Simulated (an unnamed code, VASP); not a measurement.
## Si106SnGe25 (amorphous Si0.8Ge0.2): VASP beside the unnamed code

Wanted: the spread between two codes on one cell, functional and k mesh. Of the first pair: The structure shown is the start of the unnamed-code relaxation below; VASP solves that cell, so the two are compared at the walk's first step.

Program: the unnamed code. Level of theory: plane waves, with VASP 6.6.1 beside it; PBEsol. Results are calculated unless marked as measured.

## (1) Set-up

The cell holds 132 atoms: 106 Si, 25 Ge and 1 Sn. Cell: a = 14.027 Å, b = 14.027 Å, c = 14.027 Å, α = 90.0°, β = 90.0°, γ = 90.0°. It derives from Si53Ge13 (amorphous Si0.8Ge0.2). As first built, before any earlier steps moved the atoms or strained the cell (in the runner's words): 132 atoms (106 Si, 26 Ge) placed at random at 2.93 g/cm^3, melted at 3500 K for 10 ps at fixed volume with the Tersoff potential (Tersoff, Phys. Rev. B 39, 5566 (1989)). Quenched from 3500 K to 500 K at 5 K/ps and fixed volume, annealed at 1000 K for 20 ps, held 5 ps. Nearest the centre at fractional (0.860, 0.909, 0.112): Sn132 at 0.00 Å, Si36 at 2.42 Å, Si87 at 2.43 Å, Si63 at 2.43 Å, Si78 at 2.47 Å, Si40 at 3.64 Å, Si49 at 3.64 Å, Ge110 at 3.68 Å.

## (2) the unnamed code: relaxation, PBEsol

The unnamed code runs on its default PAW (the set named soft_2) files.

The two programs are compared at the cell with which this relaxation starts, whose forces are those of its first step.

The input, input.yaml:

```yaml
crystal:
  lattice:
    - [14.0275, 0.0, 0.0]
    - [0.0, 14.0275, 0.0]
    - [0.0, 0.0, 14.0275]
  atoms:
    - { symbol: Si, position: [0.73435, 0.09473, 0.30598] }
    - { symbol: Si, position: [0.56747, 0.60893, 0.66889] }
[... 4 atom lines left out ...]
    - { symbol: Si, position: [0.50123, 0.8121, 0.09949] }
[... 1 atom line left out ...]
    - { symbol: Si, position: [0.80541, 0.14362, 0.98787] }
[... 2 atom lines left out ...]
    - { symbol: Si, position: [0.66492, 0.91633, 0.47973] }
[... 4 atom lines left out ...]
    - { symbol: Si, position: [0.82886, 0.19367, 0.82842] }
    - { symbol: Si, position: [0.92682, 0.67904, 0.82105] }
[... 2 atom lines left out ...]
    - { symbol: Si, position: [0.19985, 0.85494, 0.28536] }
[... 1 atom line left out ...]
    - { symbol: Si, position: [0.57531, 0.1125, 0.2476] }
[... 3 atom lines left out ...]
    - { symbol: Si, position: [0.64275, 0.03829, 0.80163] }
[... 1 atom line left out ...]
    - { symbol: Si, position: [0.0836, 0.0245, 0.00668] }
[... 5 atom lines left out ...]
    - { symbol: Si, position: [0.99796, 0.63221, 0.08846] }
    - { symbol: Si, position: [0.79166, 0.94135, 0.26702] }
[... 3 atom lines left out ...]
    - { symbol: Si, position: [0.10632, 0.86143, 0.04398] }
[... 1 atom line left out ...]
    - { symbol: Si, position: [0.03647, 0.61864, 0.92749] }
[... 4 atom lines left out ...]
    - { symbol: Si, position: [0.67495, 0.63148, 0.00666] }
    - { symbol: Si, position: [0.66413, 0.84494, 0.32657] }
    - { symbol: Si, position: [0.68575, 0.03088, 0.9637] }
[... 2 atom lines left out ...]
    - { symbol: Si, position: [0.0629, 0.04804, 0.84472] }
    - { symbol: Si, position: [0.0969, 0.77829, 0.89632] }
[... 4 atom lines left out ...]
    - { symbol: Si, position: [0.97658, 0.16579, 0.20323] }
[... 1 atom line left out ...]
    - { symbol: Si, position: [0.84815, 0.89217, 0.81515] }
    - { symbol: Si, position: [0.80034, 0.04886, 0.74889] }
[... 1 atom line left out ...]
    - { symbol: Si, position: [0.76687, 0.88729, 0.9676] }
[... 5 atom lines left out ...]
    - { symbol: Si, position: [0.62873, 0.79112, 0.98651] }
[... 3 atom lines left out ...]
    - { symbol: Si, position: [0.00843, 0.69259, 0.4236] }
    - { symbol: Si, position: [0.83802, 0.68242, 0.46507] }
[... 3 atom lines left out ...]
    - { symbol: Si, position: [0.93357, 0.06376, 0.07206] }
[... 3 atom lines left out ...]
    - { symbol: Si, position: [0.99377, 0.20867, 0.84778] }
[... 4 atom lines left out ...]
    - { symbol: Si, position: [0.98598, 0.79292, 0.13996] }
    - { symbol: Si, position: [0.88382, 0.51859, 0.13901] }
[... 2 atom lines left out ...]
    - { symbol: Si, position: [0.01437, 0.88828, 0.79348] }
[... 1 atom line left out ...]
    - { symbol: Si, position: [0.50558, 0.84978, 0.26323] }
[... 3 atom lines left out ...]
    - { symbol: Si, position: [0.24531, 0.81572, 0.12449] }
[... 1 atom line left out ...]
    - { symbol: Si, position: [0.72655, 0.58315, 0.17091] }
    - { symbol: Si, position: [0.20908, 0.0248, 0.26705] }
[... 2 atom lines left out ...]
    - { symbol: Si, position: [0.03718, 0.80571, 0.29976] }
[... 1 atom line left out ...]
    - { symbol: Si, position: [0.82598, 0.22258, 0.24454] }
[... 1 atom line left out ...]
    - { symbol: Ge, position: [0.76653, 0.27368, 0.09036] }
[... 2 atom lines left out ...]
    - { symbol: Ge, position: [0.94025, 0.93485, 0.36074] }
[... 5 atom lines left out ...]
    - { symbol: Ge, position: [0.58416, 0.99767, 0.09865] }
[... 3 atom lines left out ...]
    - { symbol: Sn, position: [0.86038, 0.9086, 0.11205] }
[... 1 atom line left out ...]
    - { symbol: Ge, position: [0.51863, 0.72378, 0.55297] }
[... 1 atom line left out ...]
    - { symbol: Ge, position: [0.37562, 0.59138, 0.22193] }
[... 3 atom lines left out ...]
    - { symbol: Ge, position: [0.15003, 0.02902, 0.58886] }
[... 3 atom lines left out ...]
    - { symbol: Ge, position: [0.66632, 0.37312, 0.3614] }
kpoints:
  mp_grid: { grid: [1, 1, 1] }
hamiltonian:
  xc: pbesol
scf:
  occupations: { method: fermi_dirac, width: 0.025 }
output:
  forces: true
  eigenvalues: true
relax:
  f_tol: 0.05
  max_steps: 90
```

Launch:

```console
$ dft run input.yaml --threads 4 --pin off --max-ram 8192MiB --backend cpu --events-out ev --progress --plain --runs-dir out
```

Numbers of over 12 decimals in the logs are rounded to 6 here.

Log:

```text
Engine: dft, aarch64-unknown-linux-gnu
Pseudopotentials: kind: paw
Pseudopotential: Si, paw, valence charge 4, recommended cutoff 420 eV (normal), Si.paw
Pseudopotential: Ge, paw, valence charge 14, recommended cutoff 420 eV (normal), Ge.paw
Pseudopotential: Sn, paw, valence charge 14, recommended cutoff 420 eV (normal), Sn.paw
Functional definition: PBEsol
  exchange = pbesol_x
  correlation = pbesol_c
Crystal: 132 atoms, lattice volume = 2760.202 Å³
Basis set: ecut = 420 eV, 54171 PW (Γ), exchange–correlation on 192×192×192 points (8 copies of the dense FFT grid, shifted against one another)
Bands: 526, of which v1, the nominal top of the filled ones, is band 394 counted from 1 (393 counted from 0)
Symmetry: 1 space group operations
Space group: P1 (ITA 1), of the structure as read, at distance tolerance 1.4e-4 Å
k-points: 1
Non-local potential: Si, projectors of the file, l = 0: 2, l = 1: 2, l = 2: 2
Non-local potential: Ge, projectors of the file, l = 0: 2, l = 1: 2, l = 2: 3, l = 3: 1
Non-local potential: Sn, projectors of the file, l = 0: 2, l = 1: 2, l = 2: 2, l = 3: 2
PAW form: soft (Blöchl's): semilocal exchange-correlation on the pseudo side does not see the compensation charge
PAW frozen core: Si, regenerated for the run's functional, and the local potential with it (the file was generated under x = pbe(κ = 0.804, μ = 0.219515), c = pbe(β = 0.066725))
PAW frozen core: Ge, regenerated for the run's functional, and the local potential with it (the file was generated under x = pbe(κ = 0.804, μ = 0.219515), c = pbe(β = 0.066725))
PAW frozen core: Sn, regenerated for the run's functional, and the local potential with it (the file was generated under x = pbe(κ = 0.804, μ = 0.219515), c = pbe(β = 0.066725))
PAW one-centre angular grid: Si, 110 points (default); XC on 64 Gauss nodes
PAW one-centre angular grid: Ge, 590 points (default); XC on 64 Gauss nodes
PAW one-centre angular grid: Sn, 590 points (default); XC on 64 Gauss nodes
Initial density: superposition of atomic densities (neutral atoms: chi_scale 0, normalization atom), corrected by the library's trained network
Initial wavefunctions: pseudopotential atomic-orbital guess
Functional: x = pbesol(κ = 0.804, μ = 0.123457), c = pbesol(β = 0.046)
SCF iter   1: F=—  HF=-178138.233770 eV  |F-HF|=—  |Δ(HF+E_count)|=         —  Δρ=3.75e-3  dr2=1.37e0  ethr=1.77e-3  ⟨swp⟩=6.0  Hψ=2202  notcnv=0  defer=49
preconditioner: auto → Resta (q_TF=auto, 2.214 Å⁻¹)  ε∞=5.6  [insulator: Δε(μ)=0.231 eV  Ē_g=7.602 eV  σ=0.025 eV  W_gap=0.98  n_scr=484 (ndim 8)  ℏωp=16.2 eV  f_vac=0.007  D(μ)=1.96/eV (n_scr^D=0)  ε∞_Penn≈5.6]
SCF iter   2: F=—  HF=-178138.043509 eV  |F-HF|=—  |Δ(HF+E_count)|=   1.90e-1  Δρ=1.99e-3  dr2=2.49e-1  ethr=1.74e-4  ⟨swp⟩=2.0  Hψ=611  notcnv=0  defer=97
SCF iter   3: F=—  HF=-178137.995073 eV  |F-HF|=—  |Δ(HF+E_count)|=   4.84e-2  Δρ=4.55e-4  dr2=1.14e-2  ethr=3.16e-5  ⟨swp⟩=2.0  Hψ=706  notcnv=0  defer=113
SCF iter   4: F=—  HF=-178137.995175 eV  |F-HF|=—  |Δ(HF+E_count)|=   1.02e-4  Δρ=1.59e-4  dr2=1.22e-3  ethr=1.45e-6  ⟨swp⟩=2.0  Hψ=920  notcnv=0  defer=113
SCF iter   5: F=—  HF=-178137.995143 eV  |F-HF|=—  |Δ(HF+E_count)|=   3.18e-5  Δρ=7.31e-5  dr2=1.79e-4  ethr=1.55e-7  ⟨swp⟩=2.0  Hψ=807  notcnv=0  defer=113
SCF iter   6: F=-178137.995152 eV  HF=-178137.995136 eV  |F-HF|=1.61e-5  |Δ(HF+E_count)|=   7.57e-6  Δρ=2.67e-5  dr2=3.05e-5  ethr=7.93e-9  ⟨swp⟩=11.0  Hψ=2944  notcnv=0
SCF 1 converged in 6 iterations: F = -178137.995152 eV  dr2 = 3.05e-5
  greatest PAW one-centre occupation: 0.998 electrons in one spin orbital (limit 2), on the Ge atom at site 129 (counted from 0), in its partial waves of l = 2
relax step   1: F+E_penalty+E_count = -178137.99515173 eV  Δ(F+E_penalty+E_count) = +0.000e0 eV  max|allowed force component| = 1.513e0 eV/Å  Δτ_max = 0.0000 Å  (6 SCF iters, dr2 threshold 6.25e-5 eV, accepted)
Initial density: handed on by an earlier stage of this run
Initial wavefunctions: those handed on with the density
iter 1 solved again at ethr=2.86e-5 eV; its pass at ethr=3.10e-3 eV (dr2=2.25e-1 eV) is discarded
SCF iter   1: F=—  HF=-178138.445509 eV  |F-HF|=—  |Δ(HF+E_count)|=         —  Δρ=2.66e-3  dr2=2.27e-1  ethr=2.86e-5  ⟨swp⟩=3.0  Hψ=1600  notcnv=0  defer=111
preconditioner: auto → Resta (q_TF=auto, 2.214 Å⁻¹)  ε∞=5.6  [insulator: Δε(μ)=0.169 eV  Ē_g=7.611 eV  σ=0.025 eV  W_gap=0.93  n_scr=484 (ndim 8)  ℏωp=16.2 eV  f_vac=0.007  D(μ)=5.62/eV (n_scr^D=6)  ε∞_Penn≈5.6]
SCF iter   2: F=—  HF=-178138.416986 eV  |F-HF|=—  |Δ(HF+E_count)|=   2.85e-2  Δρ=1.44e-3  dr2=4.69e-2  ethr=2.86e-5  ⟨swp⟩=2.0  Hψ=568  notcnv=0  defer=111
SCF iter   3: F=—  HF=-178138.410943 eV  |F-HF|=—  |Δ(HF+E_count)|=   6.04e-3  Δρ=2.37e-4  dr2=2.01e-3  ethr=5.95e-6  ⟨swp⟩=2.0  Hψ=572  notcnv=0  defer=111
[...]
- { symbol: Si, position: [0.641893, 0.039283, 0.800253] }
    - { symbol: Si, position: [0.365888, 0.865969, 0.888478] }
    - { symbol: Si, position: [0.085439, 0.025017, 0.00664033] }
    - { symbol: Si, position: [0.044205, 0.277732, 0.704072] }
    - { symbol: Si, position: [0.331766, 0.044616, 0.135357] }
    - { symbol: Si, position: [0.802150, 0.407009, 0.622302] }
    - { symbol: Si, position: [0.836084, 0.345094, 0.356396] }
    - { symbol: Si, position: [0.327156, 0.467318, 0.800855] }
    - { symbol: Si, position: [1.000311, 0.627977, 0.088379] }
    - { symbol: Si, position: [0.789242, 0.942032, 0.276786] }
    - { symbol: Si, position: [0.525579, 0.567911, 0.955802] }
    - { symbol: Si, position: [0.441603, 0.388375, 0.708013] }
    - { symbol: Si, position: [0.524909, 0.466805, 0.589442] }
    - { symbol: Si, position: [0.107780, 0.861354, 0.044592] }
    - { symbol: Si, position: [0.431192, 0.650670, 0.071459] }
    - { symbol: Si, position: [0.037117, 0.617871, 0.927103] }
    - { symbol: Si, position: [0.941220, 0.418510, 0.740177] }
    - { symbol: Si, position: [0.142614, 0.295033, 0.448008] }
    - { symbol: Si, position: [0.280401, 0.239594, 0.905368] }
    - { symbol: Si, position: [0.518566, 0.798957, 0.853291] }
    - { symbol: Si, position: [0.674919, 0.631261, 0.00612438] }
    - { symbol: Si, position: [0.661696, 0.843995, 0.329853] }
    - { symbol: Si, position: [0.684905, 0.032140, 0.961904] }
    - { symbol: Si, position: [0.213346, 0.244287, 0.743374] }
[...]
- { symbol: Si, position: [0.726335, 0.583370, 0.170619] }
    - { symbol: Si, position: [0.209367, 0.025186, 0.266902] }
    - { symbol: Si, position: [0.017098, 0.323803, 0.975737] }
    - { symbol: Si, position: [0.435520, 0.709212, 0.328995] }
    - { symbol: Si, position: [0.039216, 0.804887, 0.301894] }
    - { symbol: Si, position: [0.105655, 0.456233, 0.917187] }
    - { symbol: Si, position: [0.825919, 0.222764, 0.244835] }
    - { symbol: Si, position: [0.212406, 0.526970, 0.281814] }
    - { symbol: Ge, position: [0.766220, 0.273569, 0.090425] }
    - { symbol: Ge, position: [0.378683, 0.311375, 0.226584] }
    - { symbol: Ge, position: [0.215873, 0.139239, 0.036455] }
    - { symbol: Ge, position: [0.941631, 0.934000, 0.362982] }
    - { symbol: Ge, position: [0.054465, 0.882726, 0.623682] }
    - { symbol: Ge, position: [0.554428, 0.233490, 0.372431] }
    - { symbol: Ge, position: [0.295259, 0.980653, 0.511312] }
    - { symbol: Ge, position: [0.117647, 0.515324, 0.636589] }
    - { symbol: Ge, position: [0.532362, 0.169416, 0.782870] }
    - { symbol: Ge, position: [0.585133, 0.997379, 0.098273] }
    - { symbol: Ge, position: [0.256857, 0.734618, 0.875342] }
    - { symbol: Ge, position: [0.652493, 0.364031, 0.542729] }
    - { symbol: Ge, position: [0.504171, 0.222951, 0.132976] }
    - { symbol: Sn, position: [0.857522, 0.906280, 0.111423] }
    - { symbol: Ge, position: [0.779854, 0.598157, 0.870454] }
    - { symbol: Ge, position: [0.519138, 0.724291, 0.553203] }
    - { symbol: Ge, position: [0.719073, 0.677402, 0.329779] }
    - { symbol: Ge, position: [0.375861, 0.591282, 0.221942] }
    - { symbol: Ge, position: [0.101404, 0.252595, 0.109714] }
    - { symbol: Ge, position: [0.601865, 0.192828, 0.532638] }
    - { symbol: Ge, position: [0.302554, 0.342598, 0.482784] }
    - { symbol: Ge, position: [0.149928, 0.029052, 0.588711] }
    - { symbol: Ge, position: [0.048371, 0.070721, 0.325286] }
    - { symbol: Ge, position: [0.071737, 0.327686, 0.285675] }
    - { symbol: Ge, position: [0.056297, 0.534888, 0.373946] }
    - { symbol: Ge, position: [0.666259, 0.373201, 0.361348] }
```

Wall time 2.5 min (4 threads of Arm Neoverse V1, shared host); peak memory 3.9 GiB.

## (3) VASP: single point, PBEsol, start cell, pair 1

The same cell, functional, mesh and smearing now go to VASP, with its own data sets.

Lines of VASP's logs that name or quote its potential files are left out.

The input, INCAR:

```
SYSTEM = Si106SnGe25
PREC = Accurate
ENCUT = 410
EDIFF = 1E-06
NELM = 120
ISMEAR = -1
SIGMA = 0.025
LREAL = Auto
ALGO = Normal
GGA = PS
NBANDS = 486
LORBIT = 11
LWAVE = .FALSE.
LCHARG = .FALSE.
ISIF = 2
LASPH = .TRUE.
GGA_COMPAT = .FALSE.
EFERMI = MIDGAP
```

The input, POSCAR:

```
Si106SnGe25
1.0
   14.0275000000      0.0000000000      0.0000000000
    0.0000000000     14.0275000000      0.0000000000
    0.0000000000      0.0000000000     14.0275000000
Si Ge Sn
106 25 1
Direct
    0.7343503832      0.0947282124      0.3059775441
    0.5674710390      0.6089324541      0.6688932454
[... 4 atom lines left out ...]
    0.5012297273      0.8120976653      0.0994902869
[... 1 atom line left out ...]
    0.8054108002      0.1436178934      0.9878666904
[... 2 atom lines left out ...]
    0.6649224737      0.9163286402      0.4797291035
[... 4 atom lines left out ...]
    0.8288576011      0.1936695776      0.8284227410
    0.9268223133      0.6790376047      0.8210515060
[... 2 atom lines left out ...]
    0.1998502941      0.8549420781      0.2853608982
[... 1 atom line left out ...]
    0.5753127785      0.1125004456      0.2475993584
[... 3 atom lines left out ...]
    0.6427517377      0.0382890750      0.8016325076
[... 1 atom line left out ...]
    0.0836000713      0.0245018713      0.0066797362
[... 5 atom lines left out ...]
    0.9979611477      0.6322081625      0.0884619497
    0.7916592408      0.9413509178      0.2670183568
[... 3 atom lines left out ...]
    0.1063197291      0.8614293352      0.0439779006
[... 1 atom line left out ...]
    0.0364712173      0.6186419533      0.9274924256
[... 4 atom lines left out ...]
    0.6749527713      0.6314810194      0.0066583497
    0.6641311709      0.8449402958      0.3265728034
    0.6857529852      0.0308821957      0.9636998752
[... 2 atom lines left out ...]
    0.0628978792      0.0480413474      0.8447193014
    0.0969025129      0.7782926395      0.8963179469
[... 4 atom lines left out ...]
    0.9765817145      0.1657886295      0.2032293709
[... 1 atom line left out ...]
    0.8481482802      0.8921689538      0.8151488148
    0.8003421850      0.0488611656      0.7488932454
[... 1 atom line left out ...]
    0.7668722153      0.8872928177      0.9675993584
[... 5 atom lines left out ...]
    0.6287292818      0.7911174479      0.9865122082
[... 3 atom lines left out ...]
    0.0084334343      0.6925895562      0.4235965069
    0.8380181786      0.6824166815      0.4650721796
[... 3 atom lines left out ...]
    0.9335733381      0.0637604705      0.0720584566
[... 3 atom lines left out ...]
    0.9937693816      0.2086686865      0.8477775798
[... 4 atom lines left out ...]
    0.9859775441      0.7929210479      0.1399607913
    0.8838210658      0.5185884869      0.1390126537
[... 2 atom lines left out ...]
    0.0143717697      0.8882765995      0.7934770986
[... 1 atom line left out ...]
    0.5055783283      0.8497807877      0.2632329353
[... 3 atom lines left out ...]
    0.2453109963      0.8157191232      0.1244911780
[... 1 atom line left out ...]
    0.7265514169      0.5831473891      0.1709071467
    0.2090821600      0.0248012832      0.2670468722
[... 2 atom lines left out ...]
    0.0371769738      0.8057102121      0.2997611834
[... 1 atom line left out ...]
    0.8259775441      0.2225770807      0.2445410800
[... 1 atom line left out ...]
    0.7665300303      0.2736767065      0.0903582249
[... 2 atom lines left out ...]
    0.9402530743      0.9348494030      0.3607414008
[... 5 atom lines left out ...]
    0.5841596863      0.9976688647      0.0986490822
[... 3 atom lines left out ...]
    0.7796898948      0.5980609517      0.8706825878
[... 1 atom line left out ...]
    0.7191088932      0.6776189628      0.3295597933
[... 1 atom line left out ...]
    0.1004099091      0.2519978613      0.1099198004
[... 3 atom lines left out ...]
    0.0482409553      0.0710604170      0.3253395117
[... 3 atom lines left out ...]
    0.8603813937      0.9086009624      0.1120513277
```

The input, KPOINTS:

```
Automatic mesh
0
Gamma
1 1 1
0 0 0
```

Potentials, in the order of the species: Si, Ge_d and Sn_d (PBE family, release 64).

Launch:

```console
$ export OMP_NUM_THREADS=3
$ mpirun -np 1 vasp_gam
```

Log:

```text
[banner, memory and clock lines left out]
running    1 mpi-ranks, on    1 nodes
[...]
Offloading initialized ...    1 GPUs detected
[...]
|                                                                             |
|               ----> ADVICE to this user running VASP <----                  |
|                                                                             |
|     You enforced a specific xc type in the INCAR file but a different       |
|     [... a line on the potential file left out ...]
|     I HOPE YOU KNOW WHAT YOU ARE DOING!                                     |
|                                                                             |

 LDA part: xc-table for (Slater+PW92), standard interpolation
 POSCAR, INCAR and KPOINTS ok, starting setup
[...]
entering main loop
       N       E                     dE             d eps       ncg     rms          rms(c)
DAV:   1     0.130379104657E+05    0.13038E+05   -0.24454E+05  1076   0.245E+03
DAV:   2     0.217095712303E+04   -0.10867E+05   -0.10520E+05   972   0.662E+02
DAV:   3    -0.351482606559E+03   -0.25224E+04   -0.23567E+04  1138   0.222E+02
DAV:   4    -0.705858296664E+03   -0.35438E+03   -0.33893E+03  1240   0.841E+01
[...]
DAV:  17    -0.709540444493E+03   -0.39662E-05   -0.56495E-06  1048   0.111E-02    0.275E-03
DAV:  18    -0.709540445796E+03   -0.13035E-05   -0.17460E-06   824   0.370E-03    0.160E-03
DAV:  19    -0.709540446329E+03   -0.53259E-06   -0.92509E-07   752   0.299E-03
   1 F= -.70954045E+03 E0= -.70953251E+03  d E =-.158812E-01
```

OUTCAR, selected parts (step 3):

```text
  FREE ENERGIE OF THE ION-ELECTRON SYSTEM (eV)
  ---------------------------------------------------
  free  energy   TOTEN  =      -709.5404463286 eV

  energy  without entropy=     -709.5245650963  energy(sigma->0) =     -709.53250571
```

The run ends at a pressure of -1.20 GPa, with forces up to 1.7 eV/Å.

## (4) Side by side

Known differences besides the potentials themselves: the cutoff is 420 eV in the unnamed code and 410 eV in VASP (PREC = Accurate, projectors in real space); the unnamed code makes its cores anew for this functional, VASP keeps those of its PBE data sets. Total energies have different zeros and are not compared.

Forces on 8 of the 132 atoms, those with the largest forces and the largest differences (eV/Å; atoms numbered as in POSCAR):

| atom | unnamed code x, y, z | VASP x, y, z |
| --- | --- | --- |
| Si36 | -0.684, 0.313, 1.513 | -0.670, 0.307, 1.502 |
| Si40 | 0.067, -0.011, -0.006 | 0.066, -0.006, -0.007 |
| Si63 | -0.832, -0.246, -1.362 | -0.817, -0.254, -1.351 |
| Si78 | 0.619, 1.310, -0.356 | 0.613, 1.302, -0.355 |
| Si87 | 1.146, -1.148, 0.270 | 1.132, -1.143, 0.268 |
| Si95 | -0.007, -0.004, -0.002 | 0.000, -0.017, -0.006 |
| Ge110 | -0.001, -0.012, 0.059 | 0.000, -0.011, 0.062 |
| Sn132 | -0.346, -0.349, -0.115 | -0.346, -0.353, -0.115 |

The forces differ by 5.1 meV/Å r.m.s., which is 3.2 % of the r.m.s. force of 0.163 eV/Å (both taken over all components).

(Part 1 of 2 ends here.)

[Lines on the potential files, build, host, timing and source positions are cut from VASP's logs without a mark.]

[Logs are printed without paths, hosts, clocks, repeated set-up lines and the standing remarks that a program may print on its own settings, such as how far it seeks lower states.]

[Hosts, paths, dates, database ids (printed as entryN), source tags and the programs' standing remarks are cut or masked in the printed files.]

[VASP runs that did not converge can be left out without a line of their own.]
